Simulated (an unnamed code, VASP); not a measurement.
# K2S in two plane-wave programs

One calculation is typed for both programs; each brings its own data sets and cutoff. How far apart do they land?

Main program and level: unnamed code; plane waves, with VASP 6.6.1 beside it; elastic constants at LDA and zone-centre phonons at LDA.

### Step 1. The structure

It takes space group Fm-3m (No. 225, cubic). The conventional cell has a = 7.199 Å, b = 7.199 Å, c = 7.199 Å, α = 90.00°, β = 90.00°, γ = 90.00°. Nearest to K lie 4 S at 3.12 Å. Nearest to S lie 8 K at 3.12 Å. Farther neighbours and most contacts between anions are not listed.

### Step 2. VASP: elastic constants, LDA

Elastic constants are differences of stresses under small strains, so they test the stress and the mesh.

Lines of VASP's logs that name or quote its potential files are left out.

The input, INCAR:

```
SYSTEM = K2S
PREC = Accurate
ENCUT = 700
EDIFF = 1E-08
NELM = 100
ISMEAR = 0
SIGMA = 0.03
LREAL = .FALSE.
ALGO = Normal
GGA = CA
NBANDS = 18
LORBIT = 11
LWAVE = .FALSE.
LCHARG = .FALSE.
KPAR = 4
IBRION = 6
NFREE = 2
POTIM = 0.015
ISIF = 3
NSW = 1
```

The input, POSCAR:

```
K2S
1.0
    0.0000000000      3.5994272352      3.5994272352
    3.5994272352      0.0000000000      3.5994272352
    3.5994272352      3.5994272352      0.0000000000
K S
2 1
Direct
    0.7500000000      0.7500000000      0.7500000000
    0.2500000000      0.2500000000      0.2500000000
    0.0000000000      0.0000000000      0.0000000000
```

The input, KPOINTS:

```
Automatic mesh
0
Gamma
6 6 6
0 0 0
```

Potentials, in the order of the species: K_sv and S (LDA family, release 64).

Run with:

```sh
$ mpirun -np 4 vasp_std
```

Numbers of over 12 decimals in the logs are rounded to 6 here.

The program printed:

```text
[banner, memory and clock lines left out]
running    4 mpi-ranks, on    1 nodes
 distrk:  each k-point on    1 cores,    4 groups
 distr:  one band on    1 cores,    1 groups

 POSCAR found type information on POSCAR K S
 POSCAR found :  2 types and       3 ions
 LDA part: xc-table for (Slater(with rela. corr.)+CA(PZ))
 , standard interpolation
 POSCAR, INCAR and KPOINTS ok, starting setup
 FFT: planning ... GRIDC
 FFT: planning ... GRID_SOFT
 FFT: planning ... GRID
 WAVECAR not read
 entering main loop
       N       E                     dE             d eps       ncg     rms          rms(c)
DAV:   1     0.204027004966E+03    0.20403E+03   -0.12533E+04   576   0.146E+03
DAV:   2     0.732449557075E+01   -0.19670E+03   -0.18854E+03   588   0.388E+02
DAV:   3    -0.113078051966E+02   -0.18632E+02   -0.18574E+02  1014   0.902E+01
DAV:   4    -0.117797710667E+02   -0.47197E+00   -0.47164E+00   826   0.141E+01
DAV:   5    -0.117984284193E+02   -0.18657E-01   -0.18656E-01   960   0.184E+00    0.599E+00
DAV:   6    -0.105142280031E+02    0.12842E+01   -0.37571E+00   728   0.819E+00    0.520E+00
DAV:   7    -0.104222538633E+02    0.91974E-01   -0.89422E-01   742   0.344E+00    0.407E+00
DAV:   8    -0.104315815050E+02   -0.93276E-02   -0.36885E-01   620   0.262E+00    0.171E+00
DAV:   9    -0.104056764783E+02    0.25905E-01   -0.13628E-01   652   0.128E+00    0.525E-01
DAV:  10    -0.104073147259E+02   -0.16382E-02   -0.73938E-03   742   0.402E-01    0.137E-01
DAV:  11    -0.104072850882E+02    0.29638E-04   -0.93067E-04   752   0.108E-01    0.150E-01
DAV:  12    -0.104073043361E+02   -0.19248E-04   -0.79485E-05   700   0.422E-02    0.831E-02
DAV:  13    -0.104073070625E+02   -0.27264E-05   -0.37408E-05   868   0.294E-02    0.708E-03
DAV:  14    -0.104073073367E+02   -0.27422E-06   -0.17531E-06   728   0.115E-02    0.913E-03
DAV:  15    -0.104073072453E+02    0.91371E-07   -0.37929E-07   956   0.215E-03    0.641E-03
DAV:  16    -0.104073072271E+02    0.18219E-07   -0.95692E-08   638   0.150E-03    0.533E-04
DAV:  17    -0.104073072277E+02   -0.56093E-09   -0.90209E-09   458   0.611E-04
   1 F= -.10407307E+02 E0= -.10407307E+02  d E =-.687942E-21
[... from here on, the cycles between the ionic steps are left out ...]
   2 F= -.10404985E+02 E0= -.10404985E+02  d E =-.595998E-20
   3 F= -.10404427E+02 E0= -.10404427E+02  d E =-.286981E-14
   9 F= -.10406354E+02 E0= -.10406354E+02  d E =-.235316E-23
  10 F= -.10406354E+02 E0= -.10406354E+02  d E =-.224578E-24
  11 F= -.10406354E+02 E0= -.10406354E+02  d E =-.235877E-23
  12 F= -.10406354E+02 E0= -.10406354E+02  d E =-.235308E-23
  13 F= -.10406354E+02 E0= -.10406354E+02  d E =-.235292E-23
  14 F= -.10407084E+02 E0= -.10407084E+02  d E =-.101893E-22
  15 F= -.10407084E+02 E0= -.10407084E+02  d E =-.101574E-22
  16 F= -.10406996E+02 E0= -.10406996E+02  d E =-.761486E-21
 Finite differences progress:
  Degree of freedom:   8/  8
  Displacement:        1/  2
  Total:              15/ 16
 bond charge predicted
       N       E                     dE             d eps       ncg     rms          rms(c)
DAV:   1    -0.104048452265E+02    0.21506E-02   -0.87743E-01  1096   0.289E+00    0.399E-01
DAV:   2    -0.104072972785E+02   -0.24521E-02   -0.30843E-02  1298   0.749E-01    0.160E-01
DAV:   3    -0.104070839897E+02    0.21329E-03   -0.92058E-04  1588   0.135E-01    0.965E-02
DAV:   4    -0.104069947768E+02    0.89213E-04   -0.50339E-04  1312   0.839E-02    0.378E-02
DAV:   5    -0.104069964521E+02   -0.16753E-05   -0.38927E-05  1306   0.306E-02    0.119E-02
DAV:   6    -0.104069959884E+02    0.46370E-06   -0.25850E-06  1614   0.785E-03    0.697E-03
DAV:   7    -0.104069958425E+02    0.14591E-06   -0.10376E-06  1450   0.428E-03    0.316E-03
DAV:   8    -0.104069958867E+02   -0.44165E-07   -0.19654E-07  1208   0.172E-03    0.109E-03
DAV:   9    -0.104069958830E+02    0.36878E-08   -0.10917E-08  1104   0.522E-04
  17 F= -.10406996E+02 E0= -.10406996E+02  d E =-.758920E-21
 Finite differences progress:
  Degree of freedom:   8/  8
  Displacement:        2/  2
  Total:              16/ 16
```

From OUTCAR (step 2):

```text
ion  position               nearest neighbor table
   1  0.750  0.750  0.750-   3 3.12   3 3.12   3 3.12   3 3.12   2 3.60   2 3.60   2 3.60   2 3.60
                             2 3.60   2 3.60
   2  0.250  0.250  0.250-   3 3.12   3 3.12   3 3.12   3 3.12   1 3.60   1 3.60   1 3.60   1 3.60
                             1 3.60   1 3.60
   3  0.000  0.000  0.000-   1 3.12   1 3.12   1 3.12   1 3.12   2 3.12   2 3.12   2 3.12   2 3.12

  LATTYP: Found a face centered cubic cell.
 ALAT       =     7.1988544704

 Subroutine GETGRP returns: Found 48 space group operations
 (whereof 48 operations were pure point group operations)

The static configuration has the point symmetry O_h .

 Found     16 irreducible k-points:

   k-points           NKPTS =     16   k-points in BZ     NKDIM =     16   number of bands    NBANDS=     18

   dimension x,y,z NGX =    48 NGY =   48 NGZ =   48
   dimension x,y,z NGXF=    96 NGYF=   96 NGZF=   96

   ENCUT  =  700.0 eV  51.45 Ry    7.17 a.u.  10.98 10.98 10.98*2*pi/ulx,y,z

   NELECT =      24.0000    total number of electrons

 k-points in reciprocal lattice and weights: Automatic mesh
   0.00000000  0.00000000  0.00000000       0.005
   0.16666667  0.00000000  0.00000000       0.037
   0.33333333  0.00000000  0.00000000       0.037
   0.50000000  0.00000000  0.00000000       0.019
   0.16666667  0.16666667  0.00000000       0.028
   0.33333333  0.16666667  0.00000000       0.111
   0.50000000  0.16666667  0.00000000       0.111
  -0.33333333  0.16666667  0.00000000       0.111
  -0.16666667  0.16666667  0.00000000       0.056
[...]
-0.33333333  0.33333333  0.16666667       0.111
  -0.33333333  0.50000000  0.16666667       0.056

 average (electrostatic) potential at core
       1 -35.8672       2 -35.8672       3 -89.4069

 E-fermi :  -0.1218

 k-point     1 :       0.0000    0.0000    0.0000
  band No.  band energies     occupation
    ...
      8     -12.5437      2.00000
      9      -9.9521      2.00000
     10      -0.6141      2.00000
     11      -0.6139      2.00000
     12      -0.6139      2.00000
     13       1.9945      0.00000
     14       4.9416      0.00000
     15       4.9419      0.00000
     16       7.2523      0.00000
     17       7.2523      0.00000
    ...

 k-point     2 :       0.1667    0.0000    0.0000
  band No.  band energies     occupation
    ...
      8     -12.5682      2.00000
      9      -9.8686      2.00000
     10      -0.8030      2.00000
     11      -0.5683      2.00000
     12      -0.5682      2.00000
     13       2.5975      0.00000
     14       5.0060      0.00000
     15       5.0062      0.00000
     16       6.6300      0.00000
     17       7.3775      0.00000
    ...

 k-point     3 :       0.3333    0.0000    0.0000
  band No.  band energies     occupation
    ...
      8     -12.6328      2.00000
      9      -9.7179      2.00000
     10      -0.9903      2.00000
     11      -0.4753      2.00000
     12      -0.4753      2.00000
     13       3.6557      0.00000
     14       5.2258      0.00000
     15       5.2260      0.00000
     16       5.6705      0.00000
     17       7.2837      0.00000
    ...

  Total        0.0169607      0.0180531      0.0180531     -0.0000000     -0.0000000      0.0000000
  in kB        0.2913563      0.3101216      0.3101216     -0.0000000     -0.0000000      0.0000000
  external PRESSURE =       0.3038665 kB  Pullay stress =       0.0000000 kB

  energy-cutoff  :      700.00
  volume of cell :       93.27
      direct lattice vectors                 reciprocal lattice vectors
     0.000000000  3.599427235  3.599427235    -0.138910990  0.138910990  0.138910990
     3.599427235  0.000000000  3.599427235     0.138910990 -0.138910990  0.138910990
     3.599427235  3.599427235  0.000000000     0.138910990  0.138910990 -0.138910990

 POSITION                                       TOTAL-FORCE (eV/Angst)
 -----------------------------------------------------------------------------------
      5.39914      5.39914      5.39914        -0.020765      0.000000      0.000000
      1.79971      1.79971      1.79971        -0.020765      0.000000      0.000000
     -0.01500      0.00000      0.00000         0.041529      0.000000      0.000000
 -----------------------------------------------------------------------------------
    total drift:                               -0.000040      0.000000      0.000000

  FREE ENERGIE OF THE ION-ELECTRON SYSTEM (eV)
  ---------------------------------------------------
  free  energy   TOTEN  =       -10.4069958830 eV

  energy  without entropy=      -10.4069958830  energy(sigma->0) =      -10.40699588

  SYMMETRIZED ELASTIC MODULI (kBar)
 Direction    XX          YY          ZZ          XY          YZ          ZX
 --------------------------------------------------------------------------------
 XX         396.6158    156.1559    156.1559     -0.0000      0.0000      0.0000
 YY         156.1559    396.6158    156.1559     -0.0000      0.0000     -0.0000
 ZZ         156.1559    156.1559    396.6158      0.0000     -0.0000     -0.0000
 XY          -0.0000     -0.0000      0.0000    146.0586     -0.0000      0.0000
 YZ           0.0000      0.0000     -0.0000     -0.0000    146.0586      0.0000
 ZX           0.0000     -0.0000     -0.0000      0.0000      0.0000    146.0586
 --------------------------------------------------------------------------------

 Eigenvectors and eigenvalues of the dynamical matrix
 ----------------------------------------------------

   1 f  =    5.453892 THz    34.267813 2PiTHz  181.922248 cm-1    22.555474 meV
             X         Y         Z           dx          dy          dz
      5.399141  5.399141  5.399141     0.000000    0.000000    0.381281
      1.799714  1.799714  1.799714     0.000000    0.000000    0.381281
      0.000000  0.000000  0.000000     0.000000   -0.000000   -0.842169

   2 f  =    5.453892 THz    34.267813 2PiTHz  181.922248 cm-1    22.555474 meV
             X         Y         Z           dx          dy          dz
      5.399141  5.399141  5.399141    -0.351806   -0.146996    0.000000
      1.799714  1.799714  1.799714    -0.351806   -0.146996   -0.000000
      0.000000  0.000000  0.000000     0.777065    0.324684   -0.000000

   3 f  =    5.453892 THz    34.267813 2PiTHz  181.922248 cm-1    22.555474 meV
             X         Y         Z           dx          dy          dz
      5.399141  5.399141  5.399141    -0.146996    0.351806    0.000000
      1.799714  1.799714  1.799714    -0.146996    0.351806   -0.000000
      0.000000  0.000000  0.000000     0.324684   -0.777065    0.000000

   4 f  =    4.012103 THz    25.208785 2PiTHz  133.829340 cm-1    16.592716 meV
             X         Y         Z           dx          dy          dz
      5.399141  5.399141  5.399141     0.046156   -0.032165   -0.704865
      1.799714  1.799714  1.799714    -0.046156    0.032165    0.704865
      0.000000  0.000000  0.000000     0.000000   -0.000000   -0.000000

   5 f  =    4.012103 THz    25.208785 2PiTHz  133.829340 cm-1    16.592716 meV
             X         Y         Z           dx          dy          dz
      5.399141  5.399141  5.399141     0.668142   -0.225094    0.054023
      1.799714  1.799714  1.799714    -0.668142    0.225094   -0.054023
      0.000000  0.000000  0.000000     0.000000    0.000000    0.000000

   6 f  =    4.012103 THz    25.208785 2PiTHz  133.829340 cm-1    16.592716 meV
             X         Y         Z           dx          dy          dz
      5.399141  5.399141  5.399141     0.226838    0.669551   -0.015700
      1.799714  1.799714  1.799714    -0.226838   -0.669551    0.015700
      0.000000  0.000000  0.000000     0.000000   -0.000000   -0.000000

   7 f/i=    0.000395 THz     0.002483 2PiTHz    0.013180 cm-1     0.001634 meV
             X         Y         Z           dx          dy          dz
      5.399141  5.399141  5.399141     0.595292    0.015862   -0.000000
      1.799714  1.799714  1.799714     0.595292    0.015862    0.000000
      0.000000  0.000000  0.000000     0.539022    0.014362   -0.000000

   8 f/i=    0.000395 THz     0.002483 2PiTHz    0.013180 cm-1     0.001634 meV
             X         Y         Z           dx          dy          dz
      5.399141  5.399141  5.399141    -0.015862    0.595292    0.000000
      1.799714  1.799714  1.799714    -0.015862    0.595292   -0.000000
      0.000000  0.000000  0.000000    -0.014362    0.539022   -0.000000

   9 f/i=    0.000395 THz     0.002483 2PiTHz    0.013180 cm-1     0.001634 meV
             X         Y         Z           dx          dy          dz
      5.399141  5.399141  5.399141     0.000000    0.000000   -0.595504
      1.799714  1.799714  1.799714     0.000000    0.000000   -0.595504
      0.000000  0.000000  0.000000     0.000000   -0.000000   -0.539213

 ELASTIC MODULI CONTR FROM IONIC RELAXATION (kBar)
 Direction    XX          YY          ZZ          XY          YZ          ZX
 --------------------------------------------------------------------------------
 XX           0.0000      0.0000      0.0000      0.0000      0.0000      0.0000
 YY           0.0000      0.0000      0.0000      0.0000      0.0000      0.0000
 ZZ           0.0000      0.0000      0.0000      0.0000      0.0000      0.0000
 XY           0.0000      0.0000      0.0000    -48.8194      0.0000      0.0000
 YZ           0.0000      0.0000      0.0000      0.0000    -48.8194      0.0000
 ZX           0.0000      0.0000      0.0000      0.0000      0.0000    -48.8194
 --------------------------------------------------------------------------------

 TOTAL ELASTIC MODULI (kBar)
 Direction    XX          YY          ZZ          XY          YZ          ZX
 --------------------------------------------------------------------------------
 XX         396.6158    156.1559    156.1559     -0.0000      0.0000      0.0000
 YY         156.1559    396.6158    156.1559     -0.0000      0.0000     -0.0000
 ZZ         156.1559    156.1559    396.6158      0.0000     -0.0000     -0.0000
 XY          -0.0000     -0.0000      0.0000     97.2392      0.0000      0.0000
 YZ           0.0000      0.0000     -0.0000      0.0000     97.2392      0.0000
 ZX           0.0000     -0.0000     -0.0000      0.0000      0.0000     97.2392
 --------------------------------------------------------------------------------

 total charge
# of ion       s       p       d       tot
------------------------------------------
    1        1.968   5.563   0.044   7.575
    2        1.968   5.563   0.044   7.575
    3        1.316   2.401   0.000   3.717
--------------------------------------------------
tot          5.252  13.528   0.087  18.867

[... 3 further parts left out ...]
```

(Continued in part 2 of 2.)

[Lines on the potential files, build, host, timing and source positions are cut from VASP's logs without a mark.]

[Logs are printed without paths, hosts, clocks, repeated set-up lines and the standing remarks that a program may print on its own settings, such as how far it seeks lower states.]

[Hosts, paths, dates, database ids (printed as entryN), source tags and the programs' standing remarks are cut or masked in the printed files.]
